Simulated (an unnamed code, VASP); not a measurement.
# Cross-check of BeTe between VASP and the unnamed code

Wanted: the spread between two codes on one cell, functional and k mesh.

Program: the unnamed code. Level of theory: plane waves, with VASP 6.6.1 beside it; single point at PBEsol. Results are calculated unless marked as measured.

### Step 1. The starting structure

It takes space group F-43m (No. 216, cubic). The conventional cell has a = 5.663 Å, b = 5.663 Å, c = 5.663 Å, α = 90.00°, β = 90.00°, γ = 90.00°. Te has 4 Be at 2.45 Å nearest. Be has 4 Te at 2.45 Å nearest. Farther neighbours and most contacts between anions are not listed.

### Step 2. The unnamed code: single point, PBEsol

The unnamed code runs on its default PAW (the set named soft_2) files.

A single point gives forces, pressure and levels at one fixed geometry, so differences don't come from the geometry; what else differs is listed under the comparison.

input.yaml

```yaml
crystal:
  lattice:
    - [0.0, 2.8314587876, 2.8314587876]
    - [2.8314587876, 0.0, 2.8314587876]
    - [2.8314587876, 2.8314587876, 0.0]
  atoms:
    - { symbol: Te, position: [0.25, 0.25, 0.25] }
    - { symbol: Be, position: [0.0, 0.0, 0.0] }
hamiltonian:
  xc: pbesol
  pseudopotentials: { kind: paw }
kpoints:
  mp_grid: { grid: [6, 6, 6] }
scf:
  occupations: { method: gaussian, width: 0.05 }
  n_extra_bands: 4
output:
  forces: true
  stress: true
  eigenvalues: true
```

Started as:

```sh
$ dft run input.yaml --threads 2 --pin off --max-ram 4608MiB --backend cpu --events-out ev --progress --plain --runs-dir out
```

Numbers of over 12 decimals in the logs are rounded to 6 here.

The log of the run:

```text
scf.n_extra_bands = 4 over 9 filled bands (N_el = 18.0): the run solves 13 bands
Engine: dft, aarch64-unknown-linux-gnu
Pseudopotentials: kind: paw
Pseudopotential: Te, paw, valence charge 16, recommended cutoff 420 eV (normal), Te.paw
Pseudopotential: Be, paw, valence charge 2, recommended cutoff 420 eV (normal), Be.paw
Functional definition: PBEsol
  exchange = pbesol_x
  correlation = pbesol_c
Crystal: 2 atoms, lattice volume = 45.401 Å³
Basis set: ecut = 420 eV, 893 PW (Γ), exchange–correlation on 54×54×54 points (8 copies of the dense FFT grid, shifted against one another)
Bands: 13, of which v1, the nominal top of the filled ones, is band 9 counted from 1 (8 counted from 0)
Symmetry: 24 space group operations
Space group: F-43m (ITA 216), of the structure as read, at distance tolerance 3.6e-5 Å
k-points: 16 of 216 (time reversal used)
Non-local potential: Te, projectors of the file, l = 0: 2, l = 1: 2, l = 2: 2, l = 3: 2
Non-local potential: Be, projectors of the file, l = 0: 2, l = 1: 2, l = 2: 1
PAW form: soft (Blöchl's): semilocal exchange-correlation on the pseudo side does not see the compensation charge
PAW frozen core: Te, regenerated for the run's functional, and the local potential with it (the file was generated under x = pbe(κ = 0.804, μ = 0.219515), c = pbe(β = 0.066725))
PAW frozen core: Be, regenerated for the run's functional, and the local potential with it (the file was generated under x = pbe(κ = 0.804, μ = 0.219515), c = pbe(β = 0.066725))
PAW one-centre angular grid: Te, 590 points (default); XC on 64 Gauss nodes
PAW one-centre angular grid: Be, 110 points (default); XC on 64 Gauss nodes
Initial density: superposition of atomic densities (neutral atoms: chi_scale 0, normalization atom), corrected by the library's trained network
Initial wavefunctions: pseudopotential atomic-orbital guess
Functional: x = pbesol(κ = 0.804, μ = 0.123457), c = pbesol(β = 0.046)
SCF iter   1: F=—  HF=-6992.553231 eV  |F-HF|=—  |Δ(HF+E_count)|=         —  Δρ=2.63e-3  dr2=4.31e-3  ethr=1.77e-3  ⟨swp⟩=6.7  Hψ=1312  notcnv=0
preconditioner: auto → none  [insulator: Δε(μ)=1.918 eV  Ē_g=10.197 eV  σ=0.050 eV  W_gap=1.00  n_scr=14 (ndim 8)  ℏωp=15.6 eV  f_vac=0.010  D(μ)=0.00/eV (n_scr^D=0)  ε∞_Penn≈3.3]
SCF iter   2: F=—  HF=-6992.551699 eV  |F-HF|=—  |Δ(HF+E_count)|=   1.53e-3  Δρ=8.08e-4  dr2=2.70e-4  ethr=2.39e-5  ⟨swp⟩=1.9  Hψ=397  notcnv=0
SCF iter   3: F=—  HF=-6992.551605 eV  |F-HF|=—  |Δ(HF+E_count)|=   9.31e-5  Δρ=3.06e-4  dr2=2.59e-5  ethr=1.50e-6  ⟨swp⟩=2.0  Hψ=352  notcnv=0
SCF iter   4: F=—  HF=-6992.551634 eV  |F-HF|=—  |Δ(HF+E_count)|=   2.91e-5  Δρ=1.04e-4  dr2=2.62e-6  ethr=1.44e-7  ⟨swp⟩=2.0  Hψ=242  notcnv=0
SCF iter   5: F=—  HF=-6992.551637 eV  |F-HF|=—  |Δ(HF+E_count)|=   2.46e-6  Δρ=1.25e-5  dr2=1.22e-7  ethr=1.45e-8  ⟨swp⟩=2.8  Hψ=344  notcnv=0
SCF iter   6: F=-6992.551637 eV  HF=-6992.551637 eV  |F-HF|=5.17e-9  |Δ(HF+E_count)|=   4.83e-8  Δρ=2.95e-6  dr2=6.24e-9  ethr=5.56e-10  ⟨swp⟩=5.8  Hψ=908  notcnv=0
SCF 1 converged in 6 iterations: F = -6992.551637 eV  dr2 = 6.24e-9
  greatest PAW one-centre occupation: 0.998 electrons in one spin orbital (limit 2), on the Te atom at site 0 (counted from 0), in its partial waves of l = 2
SCF converged after 6 iterations
Free energy (F): -6992.551637 eV
Harris-Foulkes:  -6992.551637 eV  (|F-HF|=5.17e-9)
Internal energy: -6992.551637 eV  (E = F + TS)
E sigma→0 (E₀):  -6992.551637 eV
Fermi energy:    8.047752 eV
--- Per-component energies (eV) ---
  E_band       = -272.438294
  E_kinetic    = 199.718386
  E_local      = -1385.836637  (includes V_loc(G=0)·N_el)
  E_nonlocal   = -302.836269
  E_hartree    = 861.819666
  E_xc         = -142.182105
  E_vxc        = -124.048647  (∫ρ·V_xc dr)
  E_paw        = -4642.777623  (= ΣΔE_a)
  E_vpaw       = -383.077398  (= ΣTr[D̂ρ^β])
  E_aug_tail   = -0.000188  (compensation charges beyond the density's cutoff)
  E_ewald      = -1580.841214
  E_core_change = 0.384347  (= ΣΔE_core)
  E_smearing   = -0.000000  (= −TS)
  E_closure    = -0.000000  (closes the sum)
  Σ components = -6992.551637   (vs F -6992.551637, Δ=0.00e0)
--- Forces (eV/Å), atoms counted from 1 ---
  atom   1  Te     0.00000000    -0.00000000     0.00000000
  atom   2  Be     0.00000000     0.00000000     0.00000000
  max |Σ_I F_I| component: 2.38e-16 eV/Å
--- Stress (GPa, compression-positive) ---
       -1.719456      -0.000000      -0.000000
       -0.000000      -1.719456       0.000000
       -0.000000       0.000000      -1.719456
  P = ⅓ Tr σ = -1.7195 GPa (-17.195 kbar)
--- Band table (eV; the first three rows and the last of 16) ---
  k-point 0: bands = [... 5 lower, -5.1331, 7.0933, 7.0933, 7.0933, 10.7024, 10.7244, 10.7244, 10.7244]
  k-point 1: bands = [... 5 lower, -4.8808, 5.1183, 6.7262, 6.7262, 10.4914, 11.2549, 11.2549, 12.7374]
  k-point 2: bands = [... 5 lower, -4.2527, 2.6971, 6.1988, 6.1988, 10.2024, 11.7073, 11.7073, 14.7346]
  k-point 15: bands = [... 5 lower, -3.3340, 2.3954, 3.7683, 4.0635, 10.7346, 11.3430, 14.3384, 14.6677]
```

Wall time 0.78 s (2 threads of Arm Neoverse V1, shared host); peak memory 0.28 GiB; 1.3 s of CPU time.

Reading the cycles: dr2 is the Hartree energy of the density residual (eV), the measure of convergence; HF is the Harris–Foulkes estimate of the energy, which meets the free energy F at convergence.

The run ends at a pressure of -1.72 GPa.

### Step 3. VASP: single point, PBEsol

The same cell, functional, mesh and smearing now go to VASP, with its own data sets and cutoff.

Lines of VASP's logs that name or quote its potential files are left out.

INCAR

```
SYSTEM = BeTe
PREC = Accurate
ENCUT = 400
EDIFF = 1E-05
NELM = 100
ISMEAR = 0
SIGMA = 0.05
LREAL = .FALSE.
ALGO = Normal
GGA = PS
NBANDS = 10
LORBIT = 11
LWAVE = .FALSE.
LCHARG = .FALSE.
KPAR = 2
```

POSCAR

```
BeTe
1.0
    0.0000000000      2.8314587876      2.8314587876
    2.8314587876      0.0000000000      2.8314587876
    2.8314587876      2.8314587876      0.0000000000
Te Be
1 1
Direct
    0.2500000000      0.2500000000      0.2500000000
    0.0000000000      0.0000000000      0.0000000000
```

KPOINTS

```
Automatic mesh
0
Gamma
6 6 6
0 0 0
```

The projector-augmented-wave data sets are Te and Be (PBE family, release 64).

Started as:

```sh
$ mpirun -np 2 vasp_std
```

The log of the run:

```text
[banner, memory and clock lines left out]
running    2 mpi-ranks, on    1 nodes
 distrk:  each k-point on    1 cores,    2 groups
 distr:  one band on    1 cores,    1 groups

 POSCAR found type information on POSCAR TeBe
 POSCAR found :  2 types and       2 ions
|                                                                             |
|               ----> ADVICE to this user running VASP <----                  |
|                                                                             |
|     You enforced a specific xc type in the INCAR file but a different       |
|     [... a line on the potential file left out ...]
|     I HOPE YOU KNOW WHAT YOU ARE DOING!                                     |
|                                                                             |

 LDA part: xc-table for (Slater+PW92), standard interpolation
 POSCAR, INCAR and KPOINTS ok, starting setup
 FFT: planning ... GRIDC
 FFT: planning ... GRID_SOFT
 FFT: planning ... GRID
 WAVECAR not read
 entering main loop
       N       E                     dE             d eps       ncg     rms          rms(c)
DAV:   1     0.179655540115E+02    0.17966E+02   -0.30315E+03   320   0.539E+02
DAV:   2    -0.733453710279E+01   -0.25300E+02   -0.23792E+02   438   0.848E+01
DAV:   3    -0.831851281081E+01   -0.98398E+00   -0.98296E+00   406   0.196E+01
DAV:   4    -0.832801070238E+01   -0.94979E-02   -0.94974E-02   440   0.221E+00
DAV:   5    -0.832813212048E+01   -0.12142E-03   -0.12142E-03   410   0.190E-01    0.384E+00
DAV:   6    -0.823601087810E+01    0.92121E-01   -0.84042E-02   360   0.122E+00    0.231E+00
DAV:   7    -0.820241179080E+01    0.33599E-01   -0.89399E-02   374   0.137E+00    0.369E-01
DAV:   8    -0.820256967272E+01   -0.15788E-03   -0.42886E-03   362   0.394E-01    0.782E-02
DAV:   9    -0.820267577310E+01   -0.10610E-03   -0.16649E-04   394   0.866E-02    0.191E-02
DAV:  10    -0.820268890993E+01   -0.13137E-04   -0.25750E-05   362   0.253E-02    0.105E-02
DAV:  11    -0.820268988226E+01   -0.97233E-06   -0.72703E-07   218   0.599E-03
   1 F= -.82026899E+01 E0= -.82026899E+01  d E =-.630745E-15
```

From OUTCAR (step 3):

```text
ion  position               nearest neighbor table
   1  0.250  0.250  0.250-   2 2.45   2 2.45   2 2.45   2 2.45
   2  0.000  0.000  0.000-   1 2.45   1 2.45   1 2.45   1 2.45

  LATTYP: Found a face centered cubic cell.
 ALAT       =     5.6629175752

 Subroutine GETGRP returns: Found 24 space group operations
 (whereof 24 operations were pure point group operations)

The static configuration has the point symmetry T_d .

 Found     16 irreducible k-points:

   k-points           NKPTS =     16   k-points in BZ     NKDIM =     16   number of bands    NBANDS=     10

   dimension x,y,z NGX =    28 NGY =   28 NGZ =   28
   dimension x,y,z NGXF=    56 NGYF=   56 NGZF=   56

   ENCUT  =  400.0 eV  29.40 Ry    5.42 a.u.   6.53  6.53  6.53*2*pi/ulx,y,z

   NELECT =       8.0000    total number of electrons

 k-points in reciprocal lattice and weights: Automatic mesh
   0.00000000  0.00000000  0.00000000       0.005
   0.16666667  0.00000000  0.00000000       0.037
   0.33333333  0.00000000  0.00000000       0.037
   0.50000000  0.00000000  0.00000000       0.019
   0.16666667  0.16666667  0.00000000       0.028
   0.33333333  0.16666667  0.00000000       0.111
   0.50000000  0.16666667  0.00000000       0.111
  -0.33333333  0.16666667  0.00000000       0.111
  -0.16666667  0.16666667  0.00000000       0.056
[...]
-0.33333333  0.33333333  0.16666667       0.111
  -0.33333333  0.50000000  0.16666667       0.056

 average (electrostatic) potential at core
       1 -88.7579       2 -35.0918

 E-fermi :   5.0846

 k-point     1 :       0.0000    0.0000    0.0000
  band No.  band energies     occupation
      1      -7.4015      2.00000
      2       4.8241      2.00000
      3       4.8241      2.00000
      4       4.8241      2.00000
      5       8.4341      0.00000
      6       8.4341      0.00000
      7       8.4341      0.00000
      8       8.4369      0.00000
      9      12.9849      0.00000
    ...

 k-point     2 :       0.1667    0.0000    0.0000
  band No.  band energies     occupation
      1      -7.1484      2.00000
      2       2.8438      2.00000
      3       4.4550      2.00000
      4       4.4550      2.00000
      5       8.2113      0.00000
      6       8.9646      0.00000
      7       8.9646      0.00000
      8      10.4650      0.00000
      9      13.6020      0.00000
    ...

 k-point     3 :       0.3333    0.0000    0.0000
  band No.  band energies     occupation
      1      -6.5177      2.00000
      2       0.4172      2.00000
      3       3.9256      2.00000
      4       3.9256      2.00000
      5       7.9238      0.00000
      6       9.4129      0.00000
      7       9.4129      0.00000
      8      12.4550      0.00000
      9      13.9869      0.00000
    ...

  Total       -0.4222139     -0.4222139     -0.4222139      0.0000000      0.0000000      0.0000000
  in kB      -14.8998668    -14.8998668    -14.8998668      0.0000000      0.0000000      0.0000000
  external PRESSURE =     -14.8998668 kB  Pullay stress =       0.0000000 kB

  energy-cutoff  :      400.00
  volume of cell :       45.40
      direct lattice vectors                 reciprocal lattice vectors
     0.000000000  2.831458788  2.831458788    -0.176587419  0.176587419  0.176587419
     2.831458788  0.000000000  2.831458788     0.176587419 -0.176587419  0.176587419
     2.831458788  2.831458788  0.000000000     0.176587419  0.176587419 -0.176587419

 POSITION                                       TOTAL-FORCE (eV/Angst)
 -----------------------------------------------------------------------------------
      1.41573      1.41573      1.41573         0.000000      0.000000      0.000000
      0.00000      0.00000      0.00000        -0.000000     -0.000000     -0.000000
 -----------------------------------------------------------------------------------
    total drift:                                0.000000      0.000000      0.000000

  FREE ENERGIE OF THE ION-ELECTRON SYSTEM (eV)
  ---------------------------------------------------
  free  energy   TOTEN  =        -8.2026898823 eV

  energy  without entropy=       -8.2026898823  energy(sigma->0) =       -8.20268988

 total charge
# of ion       s       p       d       tot
------------------------------------------
    1        1.333   2.129   0.031   3.494
    2        0.367   0.556   0.000   0.923
--------------------------------------------------
tot          1.700   2.686   0.031   4.417

[... 3 further parts left out ...]
```

The run ends at a pressure of -1.49 GPa.

### Step 4. Comparison

Known differences besides the PAW data sets themselves: the data sets hold 18 valence electrons in the unnamed code (default PAW (the set named soft_2) files) and 8 in VASP; the cutoff is 420 eV in the unnamed code and 400 eV in VASP; the unnamed code makes its cores anew for this functional, VASP keeps those of its PBE data sets; VASP leaves aspherical gradient terms in its spheres out (LASPH is not set), the unnamed code keeps them. Total energies have different zeros and are not compared.

Both answers:

```
              quantity  unnamed  VASP  difference
        pressure (GPa)   -1.72  -1.49       -0.23
gap on the k mesh (eV)   1.909  1.891      +0.018
```

### Step 5. What came out

```yaml
difference_in_gap_on_the_k_mesh_single_point_pbesol: 0.018 eV
```

What this shows: The difference in gap on the k mesh is 0.018 eV (single point, PBEsol), within the 0.08 eV picked in this series as the mark of a large difference. Differences of this kind measure data sets and numerical settings, not the functional's error against experiment.

[Lines on the potential files, build, host, timing and source positions are cut from VASP's logs without a mark.]

[Logs are printed without paths, hosts, clocks, repeated set-up lines and the standing remarks that a program may print on its own settings, such as how far it seeks lower states.]

[Hosts, paths, dates, database ids (printed as entryN), source tags and the programs' standing remarks are cut or masked in the printed files.]
